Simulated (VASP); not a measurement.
# GaN (Cmc2_1) in VASP: single point with PBE

Aim: the single point of GaN with PBE.

All numbers are computed with VASP 6.6.1; they aren't measurements. Logs are shortened: lines on timing, memory, paths and dates and some standing lists are left out, and cuts for length are marked.

## Step 1: The cell of the first run

The structure is orthorhombic, space group Cmc2_1 (No. 36). The conventional cell has a = 3.139 Å, b = 5.456 Å, c = 5.573 Å, α = 90.00°, β = 90.00°, γ = 90.00°. Ga (site symmetry m) has 3 N at 1.72 to 2.26 Å within 2.3 Å. Within 2.3 Å of N (site symmetry m) lie 3 Ga at 1.72 to 2.26 Å.

## Step 2: Single point, PBE (strained and its atoms moved)

INCAR reads:

```
SYSTEM = GaN
ALGO     = Normal         ! electronic algorithm
EDIFF    = 1E-6           ! SCF threshold, eV
ENCUT    = 520            ! plane-wave cutoff, eV
GGA      = PE             ! functional
ISIF     = 2              ! what is computed and relaxed
ISMEAR   = 0              ! smearing method
LASPH    = .True.         ! aspherical terms in the spheres
LCHARG   = .False.        ! write CHGCAR
LREAL    = .False.        ! projectors in reciprocal space
LWAVE    = .False.        ! write WAVECAR
NBANDS   = 26             ! bands
NELM     = 80             ! most SCF steps
PREC     = Accurate       ! precision mode
SIGMA    = 0.02           ! smearing width, eV
```

KPOINTS reads:

```
k-points
0
Gamma
  12 12 6
  0 0 0
```

POSCAR reads:

```
GaN
1.0
    3.1472456640      0.0047699995      0.0000000000
   -1.5694918913      2.7184178060      0.0000000000
    0.0000000000      0.0000000000      5.5732357800
Ga N
2 2
Direct
    0.3648358895      0.6824179448     -0.0207556087
    0.6351641105      0.3175820552      0.4792443913
    0.4449453909      0.7224726954      0.3957556087
    0.5550546091      0.2775273046      0.8957556087
```

Potentials or basis: VASP PAW PBE potentials, release 64 (Ga_d, N).

Launch:

```console
> cat potpaw_PBE.64/Ga_d/POTCAR potpaw_PBE.64/N/POTCAR > POTCAR
> mpirun -np 1 vasp_std > vasp.out
```

OUTCAR:

```text
SYSTEM = GaN
   EDIFF = 1E-6
   ENCUT = 520
   GGA = PE
   ISIF = 2
   ISMEAR = 0
   LASPH = .True.
   LREAL = .False.
   NELM = 80
   PREC = Accurate

 ion  position               nearest neighbor table
   1  0.365  0.682  0.979-   4 1.72   4 1.72   4 2.26   3 2.33
   2  0.635  0.318  0.479-   3 1.72   3 1.72   3 2.26   4 2.33
   3  0.445  0.722  0.396-   2 1.72   2 1.72   2 2.26   1 2.33
   4  0.555  0.278  0.896-   1 1.72   1 1.72   1 2.26   2 2.33

  Warning from LATTYP: Monoclinic adjustment (A1->A3, A2->A1, A3->A2)!
  LATTYP: Found a base centered orthorhombic cell.
 ALAT       =     3.1389648238
 B/A-ratio  =     1.7381362181
 C/A-ratio  =     1.7755011900

  Lattice vectors:

 A1 = (   1.5777537727,   2.7231878055,   0.0000000000)
 A2 = (  -3.1472456640,  -0.0047699995,   0.0000000000)
 A3 = (   0.0000000000,   0.0000000000,   5.5732357800)

Analysis of symmetry for initial positions (statically):
=====================================================================
 Subroutine PRICEL returns:
 Original cell was already a primitive cell.

 Routine SETGRP: Setting up the symmetry group for a
 base centered orthorhombic supercell.

 Subroutine GETGRP returns: Found  4 space group operations
 (whereof  2 operations were pure point group operations)
 out of a pool of  8 trial point group operations.

The static configuration has the point symmetry C_1h.
 The point group associated with its full space group is C_2v.

Analysis of symmetry for dynamics (positions and initial velocities):
=====================================================================
 Subroutine PRICEL returns:
 Original cell was already a primitive cell.

 Routine SETGRP: Setting up the symmetry group for a
 base centered orthorhombic supercell.

 Subroutine GETGRP returns: Found  4 space group operations
 (whereof  2 operations were pure point group operations)
 out of a pool of  8 trial point group operations.

The dynamic configuration has the point symmetry C_1h.
 The point group associated with its full space group is C_2v.

 Subroutine INISYM returns: Found  4 space group operations
 (whereof  2 operations are pure point group operations),
 and found     1 'primitive' translations

----------------------------------------------------------------------------------------
[... 94 lines left out ...]
   LASPH  =      T    aspherical Exc in radial PAW
   ENCUT  =  520.0 eV  38.22 Ry    6.18 a.u.   5.85  5.84 10.36*2*pi/ulx,y,z
   NELM   =     80;   NELMIN=  2; NELMDL= -5     # of ELM steps
   EDIFF  = 0.1E-05   stopping-criterion for ELM
   LREAL  =      F    real-space projection
   EDIFFG = 0.1E-04   stopping-criterion for IOM
   NSW    =      0    number of steps for IOM
   IBRION =     -1    ionic relax: 0-MD 1-quasi-New 2-CG
   NFREE  =      0    steps in history (QN), initial steepest desc. (CG)
   ISIF   =      2    stress and relaxation
   ISYM   =      2    0-nonsym 1-usesym 2-fastsym
   POTIM  = 0.5000    time-step for ionic-motion
   TEBEG  =    0.0;   TEEND  =   0.0 temperature during run
   PSTRESS=    0.0 pullay stress
   NELECT =      36.0000    total number of electrons
   NUPDOWN=      -1.0000    fix difference up-down
   EMIN   =  10.00;   EMAX   =-10.00  energy-range for DOS
   EFERMI =   0.00;   METHOD = LEGACY
   ISMEAR =     0;   SIGMA  =   0.02  broadening in eV -4-tet -1-fermi 0-gaus
   EFERMI_NEDOS =   21; number of points for ismear=-14 and -15
   IALGO  =     38    algorithm
   IMIX   =      4    mixing-type and parameters
     AMIX     =   0.40;   BMIX     =  1.00
     AMIX_MAG =   1.60;   BMIX_MAG =  1.00
  volume/ion in A,a.u.               =      11.93        80.51
  Fermi-wavevector in a.u.,A,eV,Ry     =   1.490268  2.816198 30.217149  2.220898
  Thomas-Fermi vector in A             =   2.603071
   LORBIT       =      0    0 simple, 1 ext, 2 COOP (PROOUT), +10 PAW based schemes
   GGA     = PE    functional components
   LHFCALC =     F    Hartree Fock is set to
   AEXX    =    0.0000 exact exchange contribution
   IVDW    =     0    specifies the selected vdW correction
   LEPSILON=     F    determine dielectric tensor
   LRPA    =     F    only Hartree local field effects (RPA)
 non-spin polarized calculation
 Gauss-broadening in eV      SIGMA  =   0.02
  energy-cutoff  :      520.00
  volume of cell :       47.72
 maximum number of plane-waves:      1301
   NGX = 11   NGY = 11   NGZ = 21

 number of electron      35.9999992 magnetization

 Free energy of the ion-electron system (eV)
  ---------------------------------------------------
  ext. energy  EPLUGINS =         0.00000000
  ---------------------------------------------------
  free energy    TOTEN  =       -21.89689077 eV

  energy without entropy =      -21.89689077  energy(sigma->0) =      -21.89689077

 E-fermi :   5.2978     XC(G=0): -11.3879

 val. band max:        5.1698910578   @ k =   0.0000   0.0000   0.0000
 cond. band min:       6.5126331667   @ k =   0.0000   0.0000   0.0000
 fundamental gap:      1.3427421089
 Fermi energy:         5.2978073417

 k-point     1 :       0.0000    0.0000    0.0000
  band No.  band energies     occupation
      1     -11.6824      2.00000
      2     -11.1627      2.00000
      3      -8.9932      2.00000
      4      -8.9446      2.00000
      5      -8.7788      2.00000
      6      -8.7737      2.00000
[... 685 lines left out ...]
     25      15.2940      0.00000
     26      18.7367      0.00000

 [... further k-points ...]

------------------------ aborting loop because EDIFF is reached ----------------------------------------

  FORCE on cell =-STRESS in cart. coord.  units (eV):
  Direction    XX          YY          ZZ          XY          YZ          ZX
  --------------------------------------------------------------------------------------
  -------------------------------------------------------------------------------------
  Total        5.9042270     15.8374313     -1.6269625     -8.6025589      0.0000000      0.0000000
  in kB      198.2163618    531.6933138    -54.6202889   -288.8046018      0.0000000      0.0000000
  external PRESSURE =     225.0964622 kB  Pullay stress =       0.0000000 kB

 VOLUME and BASIS-vectors are now :
 -----------------------------------------------------------------------------
  energy-cutoff  :      520.00
  volume of cell :       47.72
      direct lattice vectors                 reciprocal lattice vectors
     3.147245664  0.004770000  0.000000000     0.317460353  0.183287296  0.000000000
    -1.569491891  2.718417806  0.000000000    -0.000557047  0.367539426  0.000000000
     0.000000000  0.000000000  5.573235780     0.000000000  0.000000000  0.179428978

 POSITION                                       TOTAL-FORCE (eV/Angst)
 -----------------------------------------------------------------------------------
      0.07718      1.85684      5.45756        -2.562463     -1.479427      2.338734
      1.50058      0.86635      2.67094         2.562463      1.479427      2.338734
      0.26644      1.96611      2.20564        -2.986436     -1.724206     -2.338734
      1.31132      0.75708      4.99226         2.986436      1.724206     -2.338734
 -----------------------------------------------------------------------------------
    total drift:                               -0.000003     -0.000002      0.000497

  FREE ENERGIE OF THE ION-ELECTRON SYSTEM (eV)
  ---------------------------------------------------
  free  energy   TOTEN  =       -21.8968907690 eV

  energy  without entropy=      -21.8968907690  energy(sigma->0) =      -21.89689077
```

OSZICAR:

```text
N       E                     dE             d eps       ncg     rms          rms(c)
DAV:   1     0.290123920131E+03    0.29012E+03   -0.17696E+04  9626   0.256E+03
DAV:   2     0.112183519914E+02   -0.27891E+03   -0.26275E+03  9752   0.497E+02
DAV:   3    -0.256565410937E+02   -0.36875E+02   -0.36350E+02 10866   0.147E+02
DAV:   4    -0.269090669467E+02   -0.12525E+01   -0.12480E+01 10348   0.293E+01
DAV:   5    -0.269365477508E+02   -0.27481E-01   -0.27463E-01 10888   0.415E+00    0.123E+01
DAV:   6    -0.217890464891E+02    0.51475E+01   -0.14052E+01 14982   0.599E+01    0.342E+00
DAV:   7    -0.219305955383E+02   -0.14155E+00   -0.20127E+00  9444   0.108E+01    0.297E+00
DAV:   8    -0.219159128426E+02    0.14683E-01   -0.23136E-01 14828   0.661E+00    0.856E-01
DAV:   9    -0.218959097070E+02    0.20003E-01   -0.80541E-02 14714   0.463E+00    0.372E-01
DAV:  10    -0.218966910497E+02   -0.78134E-03   -0.61689E-03  9444   0.620E-01    0.221E-01
DAV:  11    -0.218969162517E+02   -0.22520E-03   -0.56019E-04  9762   0.303E-01    0.402E-02
DAV:  12    -0.218968851989E+02    0.31053E-04   -0.15145E-04 12556   0.867E-02    0.878E-03
DAV:  13    -0.218968905556E+02   -0.53567E-05   -0.21281E-05  9632   0.639E-02    0.997E-03
DAV:  14    -0.218968907690E+02   -0.21343E-06   -0.24416E-06  8794   0.315E-02
   1 F= -.21896891E+02 E0= -.21896891E+02  d E =-.224130E-22
```

stdout:

```text
POSCAR found type information on POSCAR GaN
 POSCAR found :  2 types and       4 ions
 scaLAPACK will be used
 LDA part: xc-table for (Slater+PW92), standard interpolation
 POSCAR, INCAR and KPOINTS ok, starting setup
 FFT: planning ... GRIDC
 FFT: planning ... GRID_SOFT
 FFT: planning ... GRID
 WAVECAR not read
 entering main loop
```

Run time: 4.1 min. Hardware: 1 thread of AMD EPYC 7R13, shared host; peak memory 0.26 GiB.

Results:

```yaml
Free_energy: -21.8969 eV
Pressure: 22.5 GPa
Largest_force: 4.167 eV/Å
Band_gap_on_the_k_mesh: 1.34 eV, direct
```

Forces in eV/Å, atoms in the order of the input:
```
Ga  -2.562 -1.479  2.339
Ga   2.562  1.479  2.339
N   -2.986 -1.724 -2.339
N    2.986  1.724 -2.339
```

Levels at points of the mesh, in eV from the valence-band top:
```tsv
k point	band 14	band 15	band 16	band 17	band 18	band 19	band 20	band 21	band 22	band 23
(0.00, 0.00, 0.00)	-2.34	-1.59	-0.43	-0.14	0.00	1.34	4.29	7.86	8.81	10.12
(0.50, 0.00, 0.00)	-4.75	-4.32	-3.48	-2.50	-0.32	3.22	4.44	4.82	7.75	10.49
(0.00, 0.50, 0.00)	-7.04	-3.19	-2.51	-1.94	-1.38	4.65	4.81	6.02	6.10	8.87
(0.00, 0.00, 0.50)	-3.98	-1.98	-1.98	-0.07	-0.07	3.72	3.72	7.65	7.65	9.93
(0.50, 0.00, 0.50)	-5.84	-3.01	-3.01	-2.37	-2.37	5.07	5.07	5.72	5.72	9.20
(0.00, 0.50, 0.50)	-7.38	-2.11	-2.11	-1.44	-1.44	3.37	3.37	6.18	6.18	9.34
```

Caveat: the cell differs from its parent crystal (strained and its atoms moved); forces of over 1 eV/Å act on the atoms, so gaps and moduli don't describe the material at rest.
